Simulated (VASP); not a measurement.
# Which magnetic order does MnAs take?, part 4 of 4

Is MnAs a ferromagnet or an antiferromagnet at this level? The start is a cell from a database of measured crystal structures.

VASP 6.6.1, plane waves and PAW; the level of theory is named at each step.

Still holding for the runs below: The k-mesh is coarse for a metal.

So far, largest spin moment in the PAW sphere (μB): step 2 (magnetic order, start order fm, signs ++++, LDA, DFT+U, from parallel moments) 3.83; step 3 (magnetic order, start order AFM 1, signs +-+-) 3.75; step 4 (magnetic order, start order AFM 2, signs ++--) 3.77; step 5 (magnetic order, start order AFM 3, signs +--+) 3.8; step 6 (magnetic order, start order ferri 4, signs +++-) 3.84.

The database entry behind the starting cell differs from later determinations by our own check (0.1 to 0.3 % short, probably kX units), so it need not match the best structure at ambient conditions.

### 10. Magnetic order, other settings

This step: LDA, DFT+U (Mn d 3 eV), spin-polarised, from parallel moments; plane waves and PAW (As, Mn) (VASP 6.6.1).

The run is repeated with some settings moved, to see what they change.

INCAR

```
SYSTEM = MnAs
PREC = Accurate
ENCUT = 350
EDIFF = 1E-04
NELM = 120
ISMEAR = 0
SIGMA = 0.05
LREAL = .FALSE.
ALGO = Fast
GGA = CA
NBANDS = 46
ISPIN = 2
MAGMOM = 0 0 0 0 4 4 4 4
LDAU = .TRUE.
LDAUTYPE = 2
LDAUL = -1 2
LDAUU = 0 3
LDAUJ = 0 0
LDAUPRINT = 1
LASPH = .TRUE.
LMAXMIX = 4
LORBIT = 11
LWAVE = .FALSE.
LCHARG = .FALSE.
```

POSCAR

```
MnAs
1.0
    7.4200000000      0.0000000000      0.0000000000
   -1.8550000000      3.2129542480      0.0000000000
    0.0000000000      0.0000000000      5.6910000000
As Mn
4 4
Direct
    0.3333333334      0.3333333333      0.7500000000
    0.8333333333      0.3333333333      0.7500000000
    0.1666666666      0.6666666667      0.2500000000
    0.6666666666      0.6666666667      0.2500000000
    0.0000000000      0.0000000000      0.5000000000
    0.5000000000      0.0000000000      0.5000000000
    0.0000000000      0.0000000000      0.0000000000
    0.5000000000      0.0000000000      0.0000000000
```

KPOINTS

```
Automatic mesh
0
Monkhorst-Pack
5 5 3
0 0 0
```

The projector-augmented-wave data sets are As and Mn (LDA family, release 64).

Started as:

```
$ mpirun -np 1 vasp_std
```

What it wrote:

```text
[... set-up lines as in an earlier step ...]
 entering main loop
       N       E                     dE             d eps       ncg     rms          rms(c)
DAV:   1     0.337747163223E+03    0.33775E+03   -0.13586E+04  3312   0.803E+02
DAV:   2    -0.240998218138E+02   -0.36185E+03   -0.33494E+03  3312   0.248E+02
DAV:   3    -0.569808804526E+02   -0.32881E+02   -0.30295E+02  4630   0.924E+01
DAV:   4    -0.584887396537E+02   -0.15079E+01   -0.14933E+01  5250   0.213E+01
DAV:   5    -0.585017326642E+02   -0.12993E-01   -0.12988E-01  5170   0.255E+00    0.220E+01
RMM:   6    -0.568487044083E+02    0.16530E+01   -0.38400E+01  3577   0.521E+01    0.343E+01
RMM:   7    -0.540470781970E+02    0.28016E+01   -0.59485E+00  3379   0.238E+01    0.107E+01
RMM:   8    -0.540818817802E+02   -0.34804E-01   -0.86543E-01  4020   0.595E+00    0.464E+00
RMM:   9    -0.540803697720E+02    0.15120E-02   -0.32476E-01  4363   0.202E+00    0.193E+00
RMM:  10    -0.540882612692E+02   -0.78915E-02   -0.32030E-02  4683   0.945E-01    0.892E-01
RMM:  11    -0.540894446600E+02   -0.11834E-02   -0.87642E-03  4391   0.571E-01    0.202E-01
RMM:  12    -0.540896250809E+02   -0.18042E-03   -0.15849E-03  3965   0.150E-01    0.962E-02
RMM:  13    -0.540896632032E+02   -0.38122E-04   -0.22756E-04  2848   0.102E-01
   1 F= -.54089663E+02 E0= -.54088597E+02  d E =-.213288E-02  mag=    14.8788
```

It took 71 s on 1 MPI rank of AMD EPYC 9R45, shared host; peak memory 0.2 GiB.

OUTCAR, selected parts (step 10):

```text
   k-points           NKPTS =     18   k-points in BZ     NKDIM =     18   number of bands    NBANDS=     46

   NELECT =      48.0000    total number of electrons

atom =   5  type =  2  l = 2

 onsite density matrix

spin component  1

  0.8887 -0.0001 -0.0005 -0.0313 -0.0006
 -0.0001  0.8585  0.0000  0.0002 -0.0311
 -0.0005  0.0000  0.9068  0.0000 -0.0003
 -0.0313  0.0002  0.0000  0.8587 -0.0001
 -0.0006 -0.0311 -0.0003 -0.0001  0.8893

spin component  2

  0.1009 -0.0007 -0.0000  0.0639 -0.0003
 -0.0007  0.1429 -0.0007 -0.0002  0.0647
 -0.0000 -0.0007  0.1359 -0.0012 -0.0000
  0.0639 -0.0002 -0.0012  0.1427 -0.0007
 -0.0003  0.0647 -0.0000 -0.0007  0.1012

 occupancies and eigenvectors

  o =  0.0538  v =  0.0000  0.0000  0.0000  0.0000  0.0000 -0.4038 -0.5107  0.0000  0.2948  0.6994      0.0000  0.0000  0.0000  0.0000  0.0000  0.0000  0.0000  0.0000  0.0000  0.0000
  o =  0.0548  v =  0.0000  0.0000  0.0000  0.0000  0.0000  0.7017 -0.2930 -0.0099 -0.5075  0.4051      0.0000  0.0000  0.0000  0.0000  0.0000  0.0000  0.0000  0.0000  0.0000  0.0000
  o =  0.1359  v =  0.0000  0.0000  0.0000  0.0000  0.0000 -0.0185 -0.0063 -0.9997 -0.0109 -0.0107      0.0000  0.0000  0.0000  0.0000  0.0000  0.0000  0.0000  0.0000  0.0000  0.0000
  o =  0.1885  v =  0.0000  0.0000  0.0000  0.0000  0.0000 -0.5073 -0.4051  0.0227 -0.7016 -0.2929      0.0000  0.0000  0.0000  0.0000  0.0000  0.0000  0.0000  0.0000  0.0000  0.0000
  o =  0.1905  v =  0.0000  0.0000  0.0000  0.0000  0.0000 -0.2948  0.6994 -0.0000 -0.4038  0.5107      0.0000  0.0000  0.0000  0.0000  0.0000  0.0000  0.0000  0.0000  0.0000  0.0000
  o =  0.8389  v =  0.4638  0.4223  0.0044  0.7314  0.2677  0.0000  0.0000  0.0000  0.0000  0.0000      0.0000  0.0000  0.0000  0.0000  0.0000  0.0000  0.0000  0.0000  0.0000  0.0000
  o =  0.8392  v = -0.2621  0.7375 -0.0000 -0.4258  0.4540  0.0000  0.0000  0.0000  0.0000  0.0000      0.0000  0.0000  0.0000  0.0000  0.0000  0.0000  0.0000  0.0000  0.0000  0.0000
  o =  0.9066  v =  0.2247 -0.0847  0.9508 -0.1467  0.1297  0.0000  0.0000  0.0000  0.0000  0.0000      0.0000  0.0000  0.0000  0.0000  0.0000  0.0000  0.0000  0.0000  0.0000  0.0000
  o =  0.9084  v = -0.6960  0.2540  0.3098  0.4399 -0.4019  0.0000  0.0000  0.0000  0.0000  0.0000      0.0000  0.0000  0.0000  0.0000  0.0000  0.0000  0.0000  0.0000  0.0000  0.0000
  o =  0.9088  v = -0.4258 -0.4540 -0.0000  0.2621  0.7375  0.0000  0.0000  0.0000  0.0000  0.0000      0.0000  0.0000  0.0000  0.0000  0.0000  0.0000  0.0000  0.0000  0.0000  0.0000

atom =   6  type =  2  l = 2

 onsite density matrix

spin component  1

spin component  2

 occupancies and eigenvectors

atom =   7  type =  2  l = 2

 onsite density matrix

spin component  1

  0.8887  0.0001 -0.0005  0.0313 -0.0006
  0.0001  0.8585 -0.0000  0.0002  0.0311
 -0.0005 -0.0000  0.9068 -0.0000 -0.0003
  0.0313  0.0002 -0.0000  0.8587  0.0001
 -0.0006  0.0311 -0.0003  0.0001  0.8893

spin component  2

  0.1009  0.0007 -0.0000 -0.0639 -0.0003
  0.0007  0.1429  0.0007 -0.0002 -0.0647
 -0.0000  0.0007  0.1359  0.0012 -0.0000
 -0.0639 -0.0002  0.0012  0.1427  0.0007
 -0.0003 -0.0647 -0.0000  0.0007  0.1012

 occupancies and eigenvectors

  o =  0.0538  v =  0.0000  0.0000  0.0000  0.0000  0.0000 -0.4038  0.5107  0.0000 -0.2948  0.6994      0.0000  0.0000  0.0000  0.0000  0.0000  0.0000  0.0000  0.0000  0.0000  0.0000
  o =  0.0548  v =  0.0000  0.0000  0.0000  0.0000  0.0000  0.7017  0.2930 -0.0099  0.5075  0.4051      0.0000  0.0000  0.0000  0.0000  0.0000  0.0000  0.0000  0.0000  0.0000  0.0000
  o =  0.1359  v =  0.0000  0.0000  0.0000  0.0000  0.0000 -0.0185  0.0063 -0.9997  0.0109 -0.0107      0.0000  0.0000  0.0000  0.0000  0.0000  0.0000  0.0000  0.0000  0.0000  0.0000
  o =  0.1885  v =  0.0000  0.0000  0.0000  0.0000  0.0000 -0.5073  0.4051  0.0227  0.7016 -0.2929      0.0000  0.0000  0.0000  0.0000  0.0000  0.0000  0.0000  0.0000  0.0000  0.0000
  o =  0.1905  v =  0.0000  0.0000  0.0000  0.0000  0.0000 -0.2948 -0.6994 -0.0000  0.4038  0.5107      0.0000  0.0000  0.0000  0.0000  0.0000  0.0000  0.0000  0.0000  0.0000  0.0000
  o =  0.8389  v =  0.4638 -0.4223  0.0044 -0.7314  0.2677  0.0000  0.0000  0.0000  0.0000  0.0000      0.0000  0.0000  0.0000  0.0000  0.0000  0.0000  0.0000  0.0000  0.0000  0.0000
  o =  0.8392  v = -0.2621 -0.7375 -0.0000  0.4258  0.4540  0.0000  0.0000  0.0000  0.0000  0.0000      0.0000  0.0000  0.0000  0.0000  0.0000  0.0000  0.0000  0.0000  0.0000  0.0000
  o =  0.9066  v =  0.2247  0.0847  0.9508  0.1467  0.1297  0.0000  0.0000  0.0000  0.0000  0.0000      0.0000  0.0000  0.0000  0.0000  0.0000  0.0000  0.0000  0.0000  0.0000  0.0000
  o =  0.9084  v = -0.6960 -0.2540  0.3098 -0.4399 -0.4019  0.0000  0.0000  0.0000  0.0000  0.0000      0.0000  0.0000  0.0000  0.0000  0.0000  0.0000  0.0000  0.0000  0.0000  0.0000
  o =  0.9088  v = -0.4258  0.4540 -0.0000 -0.2621  0.7375  0.0000  0.0000  0.0000  0.0000  0.0000      0.0000  0.0000  0.0000  0.0000  0.0000  0.0000  0.0000  0.0000  0.0000  0.0000

atom =   8  type =  2  l = 2

 onsite density matrix

spin component  1

spin component  2

 occupancies and eigenvectors

 E-fermi :   5.8321

 spin component 1
 k-point     1 :       0.0000    0.0000    0.0000
  band No.  band energies     occupation
    ...
     25       2.4986      1.00000
     26       2.6501      1.00000
     27       3.6362      1.00000
     28       3.8214      1.00000
     29       4.0706      1.00000
     30       6.0951      0.00000
     31       6.2909      0.00000
     32       6.2913      0.00000
     33       7.2475      0.00000
     34       8.0905      0.00000
    ...

 k-point     2 :       0.2000    0.0000    0.0000
  band No.  band energies     occupation
    ...
     26       3.2160      1.00000
     27       3.8021      1.00000
     28       3.9196      1.00000
     29       4.3460      1.00000
     30       5.4196      1.00000
     31       5.9961      0.00000
     32       6.4307      0.00000
     33       7.2799      0.00000
     34       7.3466      0.00000
     35       8.1337      0.00000
    ...

  Total       -1.1728746     -1.1844860     -1.4302350      0.0100557      0.0000000      0.0000000
  in kB      -13.8504902    -13.9876085    -16.8896616      0.1187479      0.0000000      0.0000000
  external PRESSURE =     -14.9092534 kB  Pullay stress =       0.0000000 kB

 POSITION                                       TOTAL-FORCE (eV/Angst)
 -----------------------------------------------------------------------------------
      1.85500      1.07098      4.26825        -0.038313     -0.022120     -0.000000
      5.56500      1.07098      4.26825        -0.038313     -0.022120     -0.000000
     -0.00000      2.14197      1.42275         0.038313      0.022120      0.000000
      3.71000      2.14197      1.42275         0.038313      0.022120      0.000000
      0.00000      0.00000      2.84550        -0.000000      0.000000      0.000000
      3.71000      0.00000      2.84550        -0.000000      0.000000      0.000000
      0.00000      0.00000      0.00000        -0.000000     -0.000000      0.000000
      3.71000      0.00000      0.00000        -0.000000     -0.000000     -0.000000
 -----------------------------------------------------------------------------------
    total drift:                                0.000000     -0.000000     -0.000000

  FREE ENERGIE OF THE ION-ELECTRON SYSTEM (eV)
  ---------------------------------------------------
  free  energy   TOTEN  =       -54.0896632032 eV

  energy  without entropy=      -54.0875303264  energy(sigma->0) =      -54.08859676

 magnetization (x)
# of ion       s       p       d       tot
------------------------------------------
    1        0.018  -0.184   0.009  -0.157
    2        0.018  -0.184   0.009  -0.157
    3        0.018  -0.184   0.009  -0.157
    4        0.018  -0.184   0.009  -0.157
    5        0.033   0.024   3.769   3.826
    6        0.033   0.024   3.769   3.826
    7        0.033   0.024   3.769   3.826
    8        0.033   0.024   3.769   3.826
--------------------------------------------------
tot          0.202  -0.639  15.111  14.675

[... 8 parts as in an earlier step ...]

[... 13 further parts left out ...]
```

Settings moved on purpose: EDIFF = 1E-04. The run ended without an error; the comparison shows what it cost.

Against the run that it repeats, NBANDS, ALGO and AMIX also differ.

The two runs compared:

| quantity | this run | the run it repeats | difference |
| --- | --- | --- | --- |
| energy at zero smearing (eV) | -54.089 | -54.089 | 2.1e-5 |
| free energy (TOTEN) (eV) | -54.090 | -54.090 | 1.9e-5 |
| Fermi energy (eV) | 5.8321 | 5.8324 | -3.0e-4 |
| moment of the cell, from the last line of the log (μB) | 14.879 | 14.882 | -0.00270 |
| electronic steps | 13 | 16 | -3 |

The energy stays within 0.1 meV an atom.

### 11. Results

```json
{
 "mean moment in the lowest run": "3.83 μB",
 "nearest-neighbour exchange": "-1.43 meV"
}
```

**Reading.** The lowest run started as fm and holds 3.83 μB on average over the atoms that were given a moment; the next state, from ferri 4, lies 97.9 meV a magnetic atom higher. It ends with the signs ++++ and a net moment of 14.88 μB a cell: all moments parallel. The cell was not relaxed for each state; their pressures run from -2.8 to -1.1 GPa, which can move the order. The fit leaves 0.82 meV a magnetic atom unexplained; farther shells are lumped into these constants. On this k mesh the moments and energy differences of a metal are not converged, and no denser mesh was tried, so the order found is tentative. Only these collinear orders were tried, and their comparison leaves spin-orbit coupling out.

[Lines on the potential files, build, host, timing and source positions are cut from VASP's logs without a mark.]

[Logs are printed without paths, hosts, clocks, repeated set-up lines and the standing remarks that a program may print on its own settings, such as how far it seeks lower states.]

[Hosts, paths, dates, database ids (printed as entryN), source tags and the programs' standing remarks are cut or masked in the printed files.]

[Runs that stopped without an error message from VASP are left out.]

[In band tables of VASP the shares of atoms and orbitals are scaled to a sum of 1 inside the atoms' spheres.]
